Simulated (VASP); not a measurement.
# HfOs (Pm-3m) in VASP: further runs

HfOs is run at these levels: PBEsol; tasks: electric field gradients.

Everything below comes from runs of VASP 6.6.1. Logs are shortened: lines on timing, memory, paths and dates and some standing lists are left out, and cuts for length are marked.

### Step 1. The cell of the first run

It takes space group Pm-3m (No. 221, cubic). The conventional cell has a = 3.250 Å, b = 3.250 Å, c = 3.250 Å, α = 90.00°, β = 90.00°, γ = 90.00°. Hf (site symmetry m-3m) has 8 Os at 2.81 Å and 6 Hf at 3.25 Å within 3.7 Å. Within 3.7 Å of Os (site symmetry m-3m) lie 8 Hf at 2.81 Å and 6 Os at 3.25 Å.

### Step 2. Electric field gradients, PBEsol (17.16 Å³/atom)

INCAR

```
SYSTEM = HfOs
ALGO = Normal
EDIFF = 1E-8
ENCUT = 520
GGA = PS
ISIF = 2
ISMEAR = -1
LASPH = .TRUE.
LCHARG = .FALSE.
LEFG = .TRUE.
LREAL = .FALSE.
LWAVE = .FALSE.
NBANDS = 16
NELM = 60
PREC = Accurate
SIGMA = 0.05
```

KPOINTS

```
k-points
0
G
  10 10 10
  0 0 0
```

POSCAR

```
HfOs
1.0
    3.2497608764      0.0000000000      0.0000000000
    0.0000000000      3.2497608764      0.0000000000
    0.0000000000      0.0000000000      3.2497608764
Hf Os
1 1
Direct
    0.0000000000      0.0000000000      0.0000000000
    0.5000000000      0.5000000000      0.5000000000
```

Potentials or basis: VASP PAW PBE potentials, release 64 (Hf_pv, Os).

On the command line:

```
> cat potpaw_PBE.64/Hf_pv/POTCAR potpaw_PBE.64/Os/POTCAR > POTCAR
> mpirun -np 1 vasp_std > vasp.out
```

OUTCAR:

```text
SYSTEM = HfOs
   EDIFF = 1E-8
   ENCUT = 520
   GGA = PS
   ISIF = 2
   ISMEAR = -1
   LASPH = .TRUE.
   LREAL = .FALSE.
   NELM = 60
   PREC = Accurate

 ion  position               nearest neighbor table
   1  0.000  0.000  0.000-   2 2.81   2 2.81   2 2.81   2 2.81   2 2.81   2 2.81   2 2.81   2 2.81

   2  0.500  0.500  0.500-   1 2.81   1 2.81   1 2.81   1 2.81   1 2.81   1 2.81   1 2.81   1 2.81

  LATTYP: Found a simple cubic cell.
 ALAT       =     3.2497608764

  Lattice vectors:

 A1 = (   3.2497608764,   0.0000000000,   0.0000000000)
 A2 = (   0.0000000000,   3.2497608764,   0.0000000000)
 A3 = (   0.0000000000,   0.0000000000,   3.2497608764)

Analysis of symmetry for initial positions (statically):
=====================================================================
 Subroutine PRICEL returns:
 Original cell was already a primitive cell.

 Routine SETGRP: Setting up the symmetry group for a
 simple cubic supercell.

 Subroutine GETGRP returns: Found 48 space group operations
 (whereof 48 operations were pure point group operations)
 out of a pool of 48 trial point group operations.

The static configuration has the point symmetry O_h .

Analysis of symmetry for dynamics (positions and initial velocities):
=====================================================================
 Subroutine PRICEL returns:
 Original cell was already a primitive cell.

 Routine SETGRP: Setting up the symmetry group for a
 simple cubic supercell.

 Subroutine GETGRP returns: Found 48 space group operations
 (whereof 48 operations were pure point group operations)
 out of a pool of 48 trial point group operations.

The dynamic configuration has the point symmetry O_h .

 Subroutine INISYM returns: Found 48 space group operations
 (whereof 48 operations are pure point group operations),
 and found     1 'primitive' translations

----------------------------------------------------------------------------------------

                                     Primitive cell

  volume of cell :      34.3205

  direct lattice vectors                    reciprocal lattice vectors
     3.249760876  0.000000000  0.000000000     0.307714948  0.000000000  0.000000000
     0.000000000  3.249760876  0.000000000     0.000000000  0.307714948  0.000000000
     0.000000000  0.000000000  3.249760876     0.000000000  0.000000000  0.307714948

  length of vectors
     3.249760876  3.249760876  3.249760876     0.307714948  0.307714948  0.307714948

  position of ions in fractional coordinates (direct lattice)
     0.000000000  0.000000000  0.000000000
     0.500000000  0.500000000  0.500000000

  ion indices of the primitive-cell ions
   primitive index   ion index
                 1           1
                 2           2

----------------------------------------------------------------------------------------

 KPOINTS: k-points

Automatic generation of k-mesh.
 Grid dimensions read from file:
 generate k-points for:   10   10   10

 Generating k-lattice:

  Cartesian coordinates                     Fractional coordinates (reciprocal lattice)
     0.030771495  0.000000000  0.000000000     0.100000000  0.000000000  0.000000000
     0.000000000  0.030771495  0.000000000     0.000000000  0.100000000  0.000000000
     0.000000000  0.000000000  0.030771495     0.000000000  0.000000000  0.100000000

  Length of vectors
     0.030771495  0.030771495  0.030771495

  Shift w.r.t. Gamma in fractional coordinates (k-lattice)
     0.000000000  0.000000000  0.000000000

 Subroutine IBZKPT returns following result:
 ===========================================

 Found     56 irreducible k-points:

 Following reciprocal coordinates:
            Coordinates               Weight
  0.000000  0.000000  0.000000      1.000000
  0.100000  0.000000  0.000000      6.000000
  0.200000  0.000000  0.000000      6.000000
  0.300000  0.000000  0.000000      6.000000
  0.400000  0.000000  0.000000      6.000000
  0.500000  0.000000  0.000000      3.000000
[... 16 lines left out ...]
  0.200000  0.100000  0.100000     24.000000
  0.300000  0.100000  0.100000     24.000000
 [... further k-points ...]
   k-points           NKPTS =     56   k-points in BZ     NKDIM =     56   number of bands    NBANDS=     16
   number of dos      NEDOS =    301   number of ions     NIONS =      2
   total plane-waves  NPLWV =  13824
   dimension x,y,z NGX =    24 NGY =   24 NGZ =   24
   dimension x,y,z NGXF=    48 NGYF=   48 NGZF=   48
   ions per type =               1   1
   NGX,Y,Z   is equivalent  to a cutoff of  12.28, 12.28, 12.28 a.u.
   NGXF,Y,Z  is equivalent  to a cutoff of  24.56, 24.56, 24.56 a.u.
 SYSTEM =  HfOs
   PREC   = accura    normal or accurate (medium, high low for compatibility)
   ISTART =      0    job   : 0-new  1-cont  2-samecut
   ICHARG =      2    charge: 1-file 2-atom 10-const
   ISPIN  =      1    spin polarized calculation?
   LNONCOLLINEAR =      F non collinear calculations
   LSORBIT =      F    spin-orbit coupling
   LASPH  =      T    aspherical Exc in radial PAW
   ENCUT  =  520.0 eV  38.22 Ry    6.18 a.u.   6.04  6.04  6.04*2*pi/ulx,y,z
   NELM   =     60;   NELMIN=  2; NELMDL= -5     # of ELM steps
   EDIFF  = 0.1E-07   stopping-criterion for ELM
   LREAL  =      F    real-space projection
   EDIFFG = 0.1E-06   stopping-criterion for IOM
   NSW    =      0    number of steps for IOM
   IBRION =     -1    ionic relax: 0-MD 1-quasi-New 2-CG
   NFREE  =      0    steps in history (QN), initial steepest desc. (CG)
   ISIF   =      2    stress and relaxation
   ISYM   =      2    0-nonsym 1-usesym 2-fastsym
   POTIM  = 0.5000    time-step for ionic-motion
   TEBEG  =    0.0;   TEEND  =   0.0 temperature during run
   PSTRESS=    0.0 pullay stress
   NELECT =      18.0000    total number of electrons
   NUPDOWN=      -1.0000    fix difference up-down
   EMIN   =  10.00;   EMAX   =-10.00  energy-range for DOS
   EFERMI =   0.00;   METHOD = LEGACY
   ISMEAR =    -1;   SIGMA  =   0.05  broadening in eV -4-tet -1-fermi 0-gaus
   EFERMI_NEDOS =   21; number of points for ismear=-14 and -15
   IALGO  =     38    algorithm
   IMIX   =      4    mixing-type and parameters
     AMIX     =   0.40;   BMIX     =  1.00
     AMIX_MAG =   1.60;   BMIX_MAG =  1.00
  volume/ion in A,a.u.               =      17.16       115.80
  Fermi-wavevector in a.u.,A,eV,Ry     =   1.320224  2.494861 23.714835  1.742991
  Thomas-Fermi vector in A             =   2.450065
   LORBIT       =      0    0 simple, 1 ext, 2 COOP (PROOUT), +10 PAW based schemes
   GGA     = PS    functional components
   LHFCALC =     F    Hartree Fock is set to
   AEXX    =    0.0000 exact exchange contribution
   IVDW    =     0    specifies the selected vdW correction
   LEPSILON=     F    determine dielectric tensor
   LRPA    =     F    only Hartree local field effects (RPA)
 non-spin polarized calculation
  energy-cutoff  :      520.00
  volume of cell :       34.32
 maximum number of plane-waves:       952
   NGX = 13   NGY = 13   NGZ = 13

 number of electron      18.0000004 magnetization

 Free energy of the ion-electron system (eV)
  ---------------------------------------------------
  ext. energy  EPLUGINS =         0.00000000
  ---------------------------------------------------
  free energy    TOTEN  =       -24.12444256 eV

  energy without entropy =      -24.12067032  energy(sigma->0) =      -24.12255644

 E-fermi :   6.8917     XC(G=0): -12.8201

 val. band max:        6.8825961426   @ k =   0.5000   0.4000   0.1000
 cond. band min:       6.9598067366   @ k =   0.5000   0.1000   0.1000
 fundamental gap:      0.0772105940
 Fermi energy:         6.8916986636

 k-point     1 :       0.0000    0.0000    0.0000
  band No.  band energies     occupation
      1     -23.4701      2.00000
      2     -23.4701      2.00000
      3     -23.4701      2.00000
      4      -2.1428      2.00000
      5       1.5840      2.00000
      6       1.5840      2.00000
[... 8 lines left out ...]
     15      14.8338      0.00000
     16      14.8338      0.00000

 k-point     2 :       0.1000    0.0000    0.0000
  band No.  band energies     occupation
      1     -23.5088      2.00000
      2     -23.4686      2.00000
      3     -23.4686      2.00000
      4      -1.9156      2.00000
      5       1.6891      2.00000
      6       1.7500      2.00000
[... 8 lines left out ...]
     15      14.0585      0.00000
     16      16.1398      0.00000

 k-point     3 :       0.2000    0.0000    0.0000
  band No.  band energies     occupation
      1     -23.6089      2.00000
      2     -23.4647      2.00000
      3     -23.4647      2.00000
      4      -1.2624      2.00000
      5       1.9957      2.00000
      6       2.1799      2.00000
[... 8 lines left out ...]
     15      12.6973      0.00000
     16      18.2710      0.00000

 k-point     4 :       0.3000    0.0000    0.0000
  band No.  band energies     occupation
      1     -23.7300      2.00000
      2     -23.4599      2.00000
      3     -23.4599      2.00000
      4      -0.2682      2.00000
      5       2.4698      2.00000
      6       2.6462      2.00000
[... 8 lines left out ...]
     15      12.1579      0.00000
     16      19.8272      0.00000

 k-point     5 :       0.4000    0.0000    0.0000
  band No.  band energies     occupation
      1     -23.8259      2.00000
      2     -23.4560      2.00000
      3     -23.4560      2.00000
      4       0.9090      2.00000
      5       2.7456      2.00000
      6       3.0081      2.00000
[... 8 lines left out ...]
     15      12.5841      0.00000
     16      19.8253      0.00000

 k-point     6 :       0.5000    0.0000    0.0000
  band No.  band energies     occupation
      1     -23.8621      2.00000
      2     -23.4545      2.00000
      3     -23.4545      2.00000
      4       1.7972      2.00000
      5       2.3518      2.00000
      6       3.2974      2.00000
[... 8 lines left out ...]
     15      12.9184      0.00000
     16      19.8235      0.00000
[... 267 lines left out ...]
 k-point    21 :       0.5000    0.5000    0.0000
  band No.  band energies     occupation
      1     -23.7819      2.00000
      2     -23.7819      2.00000
      3     -23.4138      2.00000
      4       1.0008      2.00000
      5       1.3015      2.00000
      6       3.5302      2.00000
[... 8 lines left out ...]
     15      13.1605      0.00000
     16      17.2330      0.00000

 k-point    22 :       0.1000    0.1000    0.1000
  band No.  band energies     occupation
      1     -23.5143      2.00000
      2     -23.4995      2.00000
      3     -23.4995      2.00000
      4      -1.4835      2.00000
      5       1.9840      2.00000
      6       1.9840      2.00000
[... 8 lines left out ...]
     15      16.0633      0.00000
     16      16.0637      0.00000

 k-point    23 :       0.2000    0.1000    0.1000
  band No.  band energies     occupation
      1     -23.6028      2.00000
      2     -23.5002      2.00000
      3     -23.4957      2.00000
      4      -0.8762      2.00000
      5       2.2529      2.00000
      6       2.4183      2.00000
[... 8 lines left out ...]
     15      14.6743      0.00000
     16      17.1360      0.00000

 k-point    24 :       0.3000    0.1000    0.1000
  band No.  band energies     occupation
      1     -23.7196      2.00000
      2     -23.4910      2.00000
      3     -23.4909      2.00000
      4       0.0312      2.00000
      5       2.6597      2.00000
      6       2.8481      2.00000
[... 8 lines left out ...]
     15      13.5135      0.00000
     16      18.6094      0.00000

 [... further k-points ...]

------------------------ aborting loop because EDIFF is reached ----------------------------------------

  FORCE on cell =-STRESS in cart. coord.  units (eV):
  Direction    XX          YY          ZZ          XY          YZ          ZX
  --------------------------------------------------------------------------------------
  -------------------------------------------------------------------------------------
  Total       -1.4296130     -1.4296130     -1.4296130     -0.0000000      0.0000000     -0.0000000
  in kB      -66.7382581    -66.7382581    -66.7382581     -0.0000000      0.0000000     -0.0000000
  external PRESSURE =     -66.7382581 kB  Pullay stress =       0.0000000 kB

 VOLUME and BASIS-vectors are now :
 -----------------------------------------------------------------------------
  energy-cutoff  :      520.00
  volume of cell :       34.32
      direct lattice vectors                 reciprocal lattice vectors
     3.249760876  0.000000000  0.000000000     0.307714948  0.000000000  0.000000000
     0.000000000  3.249760876  0.000000000     0.000000000  0.307714948  0.000000000
     0.000000000  0.000000000  3.249760876     0.000000000  0.000000000  0.307714948

 POSITION                                       TOTAL-FORCE (eV/Angst)
 -----------------------------------------------------------------------------------
      0.00000      0.00000      0.00000         0.000000      0.000000      0.000000
      1.62488      1.62488      1.62488         0.000000      0.000000      0.000000
 -----------------------------------------------------------------------------------
    total drift:                                0.000000      0.000000     -0.000000

  FREE ENERGIE OF THE ION-ELECTRON SYSTEM (eV)
  ---------------------------------------------------
  free  energy   TOTEN  =       -24.1244425612 eV

  energy  without entropy=      -24.1206703203  energy(sigma->0) =      -24.12255644

 Electric field gradients (V/A^2)
---------------------------------------------------------------------
 ion       V_xx      V_yy      V_zz      V_xy      V_xz      V_yz
---------------------------------------------------------------------
   1      -0.000     0.000     0.000    -0.000     0.000    -0.000
   2      -0.000    -0.000    -0.000     0.000    -0.000    -0.000
---------------------------------------------------------------------

 Electric field gradients after diagonalization (V/A^2)
 (convention: |V_zz| > |V_xx| > |V_yy|)
----------------------------------------------------------------------
 ion       V_xx      V_yy      V_zz     asymmetry (V_yy - V_xx)/ V_zz
----------------------------------------------------------------------
   1       0.000     0.000    -0.000       0.525
   2      -0.000    -0.000    -0.000      -0.071
----------------------------------------------------------------------

           NMR quadrupolar parameters

 Cq : quadrupolar parameter    Cq=e*Q*V_zz/h
 eta: asymmetry parameters     (V_yy - V_xx)/ V_zz
 Q  : nuclear electric quadrupole moment in mb (millibarn)
----------------------------------------------------------------------
 ion       Cq(MHz)       eta       Q (mb)
----------------------------------------------------------------------
   1      -0.000       0.525       1.000
   2      -0.000      -0.071       1.000
----------------------------------------------------------------------
```

Wall time 11 s (1 thread of Intel Xeon 6975P-C (Granite Rapids), shared host); peak memory 0.16 GiB.

What came out:

```yaml
Free_energy: -24.1244 eV
Pressure: -6.7 GPa
Band_gap_on_the_k_mesh: zero (bands 9 and 10 overlap by 1.32 eV)
Largest_electric_field_gradient_by_atom: zero within the noise of the run
```

Caveat: the pressure is far from zero, so the cell isn’t at rest at this level; the potentials were made for another functional, which shifts forces and pressure; spin-orbit coupling is left out, which moves the levels of the heavy elements.

(Continued in part 2 of 2.)
